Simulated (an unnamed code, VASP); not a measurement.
# Cross-check of MgTe between VASP and the unnamed code, part 3 of 3

One calculation is typed for both programs; each brings its own data sets and cutoff. How far apart do they land? The cell is taken from a series of VASP runs on this material, whose earlier steps may have relaxed, scaled or displaced it; both programs get it as it stands.

VASP 6.6.1 and the unnamed code.

So far: The structure; VASP: zone-centre phonons, LDA.

### Step 3. The unnamed code: zone-centre phonons, LDA

Level of this step: the unnamed code beside VASP: Kohn-Sham DFT, plane waves, LDA (unnamed code).

The unnamed code runs on its default PAW (the set named soft_2) files.

The same cell, functional (in two slightly different forms) and mesh now go to the unnamed code, which takes its cutoff from its data sets.

Input file input.yaml:

```yaml
crystal:
  lattice:
    - [4.463925622, 0.0, 0.0]
    - [-2.231962811, 3.8658729892, 0.0]
    - [0.0, 0.0, 7.2581461857]
  atoms:
    - { symbol: Te, position: [0.6666666667, 0.3333333333, 0.8808217095] }
    - { symbol: Te, position: [0.3333333333, 0.6666666667, 0.3808217095] }
    - { symbol: Mg, position: [0.6666666667, 0.3333333333, 0.5041782905] }
    - { symbol: Mg, position: [0.3333333333, 0.6666666667, 0.0041782905] }
hamiltonian:
  xc: lda
  pseudopotentials: { kind: paw }
kpoints:
  mp_grid: { grid: [10, 10, 6] }
scf:
  occupations: { method: fixed }
phonons:
  method: dfpt
  qpoints: [[0, 0, 0]]
  dielectric: true
  rigid_motions: translations
```

On the command line:

```sh
$ dft run input.yaml --threads 4 --pin off --max-ram 9216MiB --backend cpu --events-out ev --progress --plain --runs-dir out
```

Numbers of over 12 decimals in the logs are rounded to 6 here.

The program printed:

```text
Engine: dft, aarch64-unknown-linux-gnu
Pseudopotentials: kind: paw
Pseudopotential: Te, paw, valence charge 16, recommended cutoff 420 eV (normal), Te.paw
Pseudopotential: Mg, paw, valence charge 10, recommended cutoff 420 eV (normal), Mg.paw
Functional definition: SPW92
  exchange = slater_x
  correlation = pw_c
Crystal: 4 atoms, lattice volume = 125.254 Å³
Basis set: ecut = 420 eV, 2479 PW (Γ), exchange–correlation on 60×60×100 points (8 copies of the dense FFT grid, shifted against one another)
Bands: 32, of which v1, the nominal top of the filled ones, is band 26 counted from 1 (25 counted from 0)
Symmetry: 12 space group operations
k-points: 172 of 600 (irreducible under 2 space group operations, time reversal used)
Non-local potential: Te, projectors of the file, l = 0: 2, l = 1: 2, l = 2: 2, l = 3: 2
Non-local potential: Mg, projectors of the file, l = 0: 3, l = 1: 2, l = 2: 1
PAW form: soft (Blöchl's): semilocal exchange-correlation on the pseudo side does not see the compensation charge
PAW frozen core: Te, regenerated for the run's functional, and the local potential with it (the file was generated under x = pbe(κ = 0.804, μ = 0.219515), c = pbe(β = 0.066725))
PAW frozen core: Mg, regenerated for the run's functional, and the local potential with it (the file was generated under x = pbe(κ = 0.804, μ = 0.219515), c = pbe(β = 0.066725))
PAW one-centre angular grid: Te, 590 points (default); XC on 64 Gauss nodes
PAW one-centre angular grid: Mg, 110 points (default); XC on 64 Gauss nodes
Initial density: superposition of atomic densities (neutral atoms: chi_scale 0, normalization atom), corrected by the library's trained network
Initial wavefunctions: pseudopotential atomic-orbital guess
Functional: x = slater, c = lda
SCF iter   1: F=—  HF=-17460.978423 eV  |F-HF|=—  |Δ(HF+E_count)|=         —  Δρ=5.17e-3  dr2=1.21e-2  ethr=1.77e-3  ⟨swp⟩=5.0  Hψ=20485  notcnv=0  defer=667
preconditioner: auto → Resta (q_TF=auto, 2.356 Å⁻¹)  ε∞=3.3  [insulator: Δε(μ)=2.573 eV  Ē_g=8.778 eV  n_scr=22 (ndim 8)  ℏωp=13.3 eV  f_vac=0.089  ε∞_Penn≈3.3]
SCF iter   2: F=—  HF=-17460.970041 eV  |F-HF|=—  |Δ(HF+E_count)|=   8.38e-3  Δρ=2.21e-3  dr2=2.83e-3  ethr=2.33e-5  ⟨swp⟩=2.0  Hψ=11696  notcnv=0  defer=688
SCF iter   3: F=—  HF=-17460.969563 eV  |F-HF|=—  |Δ(HF+E_count)|=   4.77e-4  Δρ=5.89e-4  dr2=3.25e-4  ethr=5.43e-6  ⟨swp⟩=2.0  Hψ=10058  notcnv=0  defer=688
SCF iter   4: F=—  HF=-17460.969588 eV  |F-HF|=—  |Δ(HF+E_count)|=   2.41e-5  Δρ=5.81e-5  dr2=8.02e-6  ethr=6.25e-7  ⟨swp⟩=1.0  Hψ=5242  notcnv=0  defer=543
SCF iter   5: F=—  HF=-17460.969586 eV  |F-HF|=—  |Δ(HF+E_count)|=   1.22e-6  Δρ=2.31e-5  dr2=6.64e-7  ethr=1.54e-8  ⟨swp⟩=3.0  Hψ=9372  notcnv=0  defer=329
SCF iter   6: F=—  HF=-17460.969586 eV  |F-HF|=—  |Δ(HF+E_count)|=   4.94e-7  Δρ=5.02e-6  dr2=6.76e-8  ethr=1.28e-9  ⟨swp⟩=2.0  Hψ=6008  notcnv=0  defer=274
SCF iter   7: F=—  HF=-17460.969586 eV  |F-HF|=—  |Δ(HF+E_count)|=   3.94e-8  Δρ=1.10e-6  dr2=3.15e-9  ethr=1.30e-10  ⟨swp⟩=2.0  Hψ=6245  notcnv=0  defer=275
SCF iter   8: F=-17460.969586 eV  HF=-17460.969586 eV  |F-HF|=1.82e-11  |Δ(HF+E_count)|=  7.82e-10  Δρ=1.91e-7  dr2=6.05e-11  ethr=1.00e-12  ⟨swp⟩=13.2  Hψ=43302  notcnv=0
SCF 1 converged in 8 iterations: F = -17460.969586 eV  dr2 = 6.05e-11
  greatest PAW one-centre occupation: 1.000 electrons in one spin orbital (limit 2), on the Mg atom at site 2 (counted from 0), in its partial waves of l = 1
NSCF: frozen V_eff on 2 k-points
DFPT response loops at Γ: preconditioner auto → Resta (q_TF=auto, 2.356 Å⁻¹)  ε∞=4.8 (no band partly filled); β = 1.00, the filter's whole step (`scf.mixing.beta` (0.50) is not read by the response loops at its default; to damp them type it under 1.00, their step now; it binds the ground state too); Broyden in place of MSR1
── the response to a field inside a basis, on 10×10×6 k-points: an SCF that follows is theirs, and a resumed run solves both again ──
Bands: 27, of which v1, the nominal top of the filled ones, is band 26 counted from 1 (25 counted from 0)
k-points: 90 of 600 (irreducible under 4 space group operations, time reversal used)
Initial density: handed on by an earlier stage of this run
Initial wavefunctions: pseudopotential atomic-orbital guess (no wavefunctions were taken with the density)
Eigensolver: Dense (90 Hₖ)
SCF iter   1: F=—  HF=-17460.963034 eV  |F-HF|=—  |Δ(HF+E_count)|=         —  Δρ=5.12e-5  dr2=9.26e-7  ethr=1.00e-1
preconditioner: auto → Resta (q_TF=auto, 2.356 Å⁻¹)  ε∞=4.3  [insulator: Δε(μ)=2.851 eV  Ē_g=7.334 eV  n_scr=22 (ndim 8)  ℏωp=13.3 eV  f_vac=0.078  ε∞_Penn≈4.3]
SCF iter   2: F=—  HF=-17460.963034 eV  |F-HF|=—  |Δ(HF+E_count)|=   3.52e-7  Δρ=2.78e-5  dr2=3.52e-7  ethr=1.78e-9
SCF iter   3: F=-17460.963034 eV  HF=-17460.963034 eV  |F-HF|=1.25e-8  |Δ(HF+E_count)|=   2.86e-7  Δρ=5.38e-6  dr2=2.71e-8  ethr=6.77e-10
SCF 1 converged in 3 iterations: F = -17460.963034 eV  dr2 = 2.71e-8
DFPT response loops at Γ: preconditioner auto → Resta (q_TF=auto, 2.356 Å⁻¹)  ε∞=4.6 (no band partly filled); β = 1.00, the filter's whole step (`scf.mixing.beta` (0.50) is not read by the response loops at its default; to damp them type it under 1.00, their step now; it binds the ground state too); Broyden in place of MSR1
SCF converged after 8 iterations
Free energy (F): -17460.969586 eV
Harris-Foulkes:  -17460.969586 eV  (|F-HF|=1.82e-11)
Internal energy: -17460.969586 eV  (E = F + TS)
E sigma→0 (E₀):  -17460.969586 eV
Fermi energy:    4.823686 eV
--- Per-component energies (eV) ---
  E_band       = -1308.618402
  E_kinetic    = 518.300140
  E_local      = -6472.738638  (includes V_loc(G=0)·N_el)
  E_nonlocal   = -415.157484
  E_hartree    = 3086.211987
  E_xc         = -306.395474
  E_vxc        = -286.119271  (∫ρ·V_xc dr)
  E_paw        = -9564.335518  (= ΣΔE_a)
  E_vpaw       = -825.327048  (= ΣTr[D̂ρ^β])
  E_aug_tail   = -0.000390  (compensation charges beyond the density's cutoff)
  E_ewald      = -4308.512490
  E_core_change = 1.658281  (= ΣΔE_core)
  E_smearing   = -0.000000  (= −TS)
  E_closure    = 0.000000  (closes the sum)
  Σ components = -17460.969586   (vs F -17460.969586, Δ=0.00e0)
--- Band table (eV; the first three rows and the last of 172) ---
  k-point 0: bands = [... 22 lower, 4.2798, 4.8086, 4.8086, 4.8237, 7.3926, 7.8083, 10.1231, 10.1231, ... 2 higher]
  k-point 1: bands = [... 22 lower, 4.3117, 4.3735, 4.7692, 4.7692, 7.8025, 7.8836, 10.1290, 10.1290, ... 2 higher]
  k-point 2: bands = [... 22 lower, 4.4011, 4.4011, 4.6647, 4.6647, 8.0927, 8.3564, 10.1951, 10.1951, ... 2 higher]
  k-point 171: bands = [... 22 lower, 2.7916, 3.0340, 3.6250, 3.9807, 8.6284, 9.3959, 9.5392, 10.4018, ... 2 higher]
--- Phonons (Γ-DFPT): 4 representative perturbations + reference, on 172 of 600 k-points (Σ response iterations 13) ---
  k mesh reduced under 2 symmetry operations, with k and −k counted as one. Each operation leaves every solved perturbation unchanged. A smaller set is not considered because the run solves the response to a homogeneous field
  ASR residual: 1.911e-4 → 0.000e0 eV/Å²; symmetrization residual: 5.217e-6 eV/Å²
  ASR residual per site (eV/Å²): 1.91e-4 1.91e-4 3.79e-5 3.79e-5
  Γ frequencies (cm⁻¹): 0.00 0.00 0.00 33.03 33.03 119.03 251.19 253.91 253.91 257.12 257.12 278.14
  ε∞ (high-frequency dielectric tensor):
        5.618011     0.000000     0.000000
        0.000000     5.618011     0.000000
        0.000000     0.000000     5.748805
  ε⁰ (static dielectric tensor: ions relaxed, cell fixed):
        7.594229     0.000000    -0.000000
        0.000000     7.594229    -0.000000
       -0.000000    -0.000000     8.032231
  ε⁰ − ε∞ (ionic part):
        1.976218    -0.000000    -0.000000
       -0.000000     1.976218    -0.000000
       -0.000000    -0.000000     2.283427
  softest optical mode at Γ: 33.03 cm⁻¹; the repairs (sum rule, projections) moved no ω² at Γ by more than (1.06 cm⁻¹)²
  Born effective charges Z* (e; rows j = field, columns β = displacement):
    site 0:
        -1.84251    0.00000   -0.00000
        -0.00000   -1.84251    0.00000
        -0.00000    0.00000   -1.93487
    site 1:
        -1.84251    0.00000    0.00000
         0.00000   -1.84251    0.00000
         0.00000   -0.00000   -1.93487
    site 2:
         1.84251    0.00000    0.00000
         0.00000    1.84251   -0.00000
        -0.00000    0.00000    1.93487
    site 3:
         1.84251   -0.00000    0.00000
        -0.00000    1.84251    0.00000
        -0.00000   -0.00000    1.93487
  Z* charge neutrality: 3.927e-3 e pre-enforcement
  solved inside a basis spanned on kpoints, on 10×10×6 k-points, its susceptibility summed on 16×16×8: ε∞ is read to err by 1.7e-2, Z* by 1.8e-2 e (field_mesh: kpoints solves on kpoints); Z* is corrected for what the basis lacks
  optical modes at Γ without the LO–TO term, one row a degenerate level:
      ω (cm⁻¹)  modes    IR ((D/Å)²/amu)
         33.03      2             0.0000
        119.03      1             0.0000
        251.19      1             8.4610
[...]
optical modes at Γ + LO–TO along q̂ = [1.0000, 0.0000, 0.0000]:
      ω (cm⁻¹)  modes    IR ((D/Å)²/amu)
[...]
optical modes at Γ + LO–TO along q̂ = [0.0000, 1.0000, 0.0000]:
      ω (cm⁻¹)  modes    IR ((D/Å)²/amu)
[...]
278.14      1             0.0000
        298.94      1             7.6725
  optical modes at Γ + LO–TO along q̂ = [0.0000, 0.0000, 1.0000]:
      ω (cm⁻¹)  modes    IR ((D/Å)²/amu)
         33.03      2             0.0000
        119.03      1             0.0000
        253.91      2             0.0000
        257.12      2            15.3451
        278.14      1             0.0000
        296.91      1             8.4610
--- Phonons (arbitrary-q DFPT): 1 explicit q-point ---
  q = [0, 0, 0] (of the zone-centre solve; hermiticity 1.10e-6, symmetrization 5.07e-7): -0.00 -0.00 0.00 33.03 33.03 119.03 251.19 253.91 253.91 257.12 257.12 278.14
  sum rule: each row above includes the acoustic sum rule's correction from the zone centre's row sums; it moved no ω² by more than (0.65 cm⁻¹)²
```

It took 5.5 min on 4 threads of Arm Neoverse N1, shared host; peak memory 2.7 GiB; 21 min of CPU time.

### Step 4. Differences

Known differences besides the potentials themselves: the two LDA forms differ slightly; the data sets hold 52 valence electrons in the unnamed code (default PAW (the set named soft_2) files) and 16 in VASP; the cutoff is 420 eV in the unnamed code and 500 eV in VASP; VASP's log shows a relativistic correction to its local exchange, the unnamed code's none. Total energies have different zeros and are not compared.

Compared:

```tsv
quantity	unnamed code	VASP	difference
ε∞ xx	5.62	5.59	+0.52 %
ε∞ yy	5.62	5.59	+0.52 %
ε∞ zz	5.75	5.72	+0.51 %
Born charge of Te1 (mean of the diagonal) (e)	-1.87	-1.87	0.00
Born charge of Mg3 (mean of the diagonal) (e)	1.87	1.87	0.00
optical mode 1 to 2 (cm⁻¹)	33.0	32.4	+0.6
optical mode 3 (cm⁻¹)	119.0	119.6	-0.46 %
optical mode 4 (cm⁻¹)	251.2	252.8	-0.62 %
optical mode 5 to 6 (cm⁻¹)	253.9	255.7	-0.69 %
optical mode 7 to 8 (cm⁻¹)	257.1	258.7	-0.60 %
optical mode 9 (cm⁻¹)	278.1	279.7	-0.56 %
```

Modes are paired by rising frequency and degeneracy, not by their patterns, so a pair may still set unlike modes beside each other.

### Step 5. Summary of results

| Property | Result |
| --- | --- |
| r.m.s. difference of the optical zone-centre modes, each program's sorted by frequency (zone-centre phonons, LDA) | 1.4 cm⁻¹ |
| difference in optical mode 5 to 6 (zone-centre phonons, LDA) | -0.7 % |

What this shows: The r.m.s. difference of the optical zone-centre modes, each program's sorted by frequency is 1.4 cm⁻¹ (zone-centre phonons, LDA). Among the rows given in per cent, the largest difference of the zone-centre phonons, LDA pair is in optical mode 5 to 6, -0.7 %. Such differences can come from data sets, numerical settings and the points named under the comparisons, not from the functional's error against experiment.

[Lines on the potential files, build, host, timing and source positions are cut from VASP's logs without a mark.]

[Logs are printed without paths, hosts, clocks, repeated set-up lines and the standing remarks that a program may print on its own settings, such as how far it seeks lower states.]

[Hosts, paths, dates, database ids (printed as entryN), source tags and the programs' standing remarks are cut or masked in the printed files.]
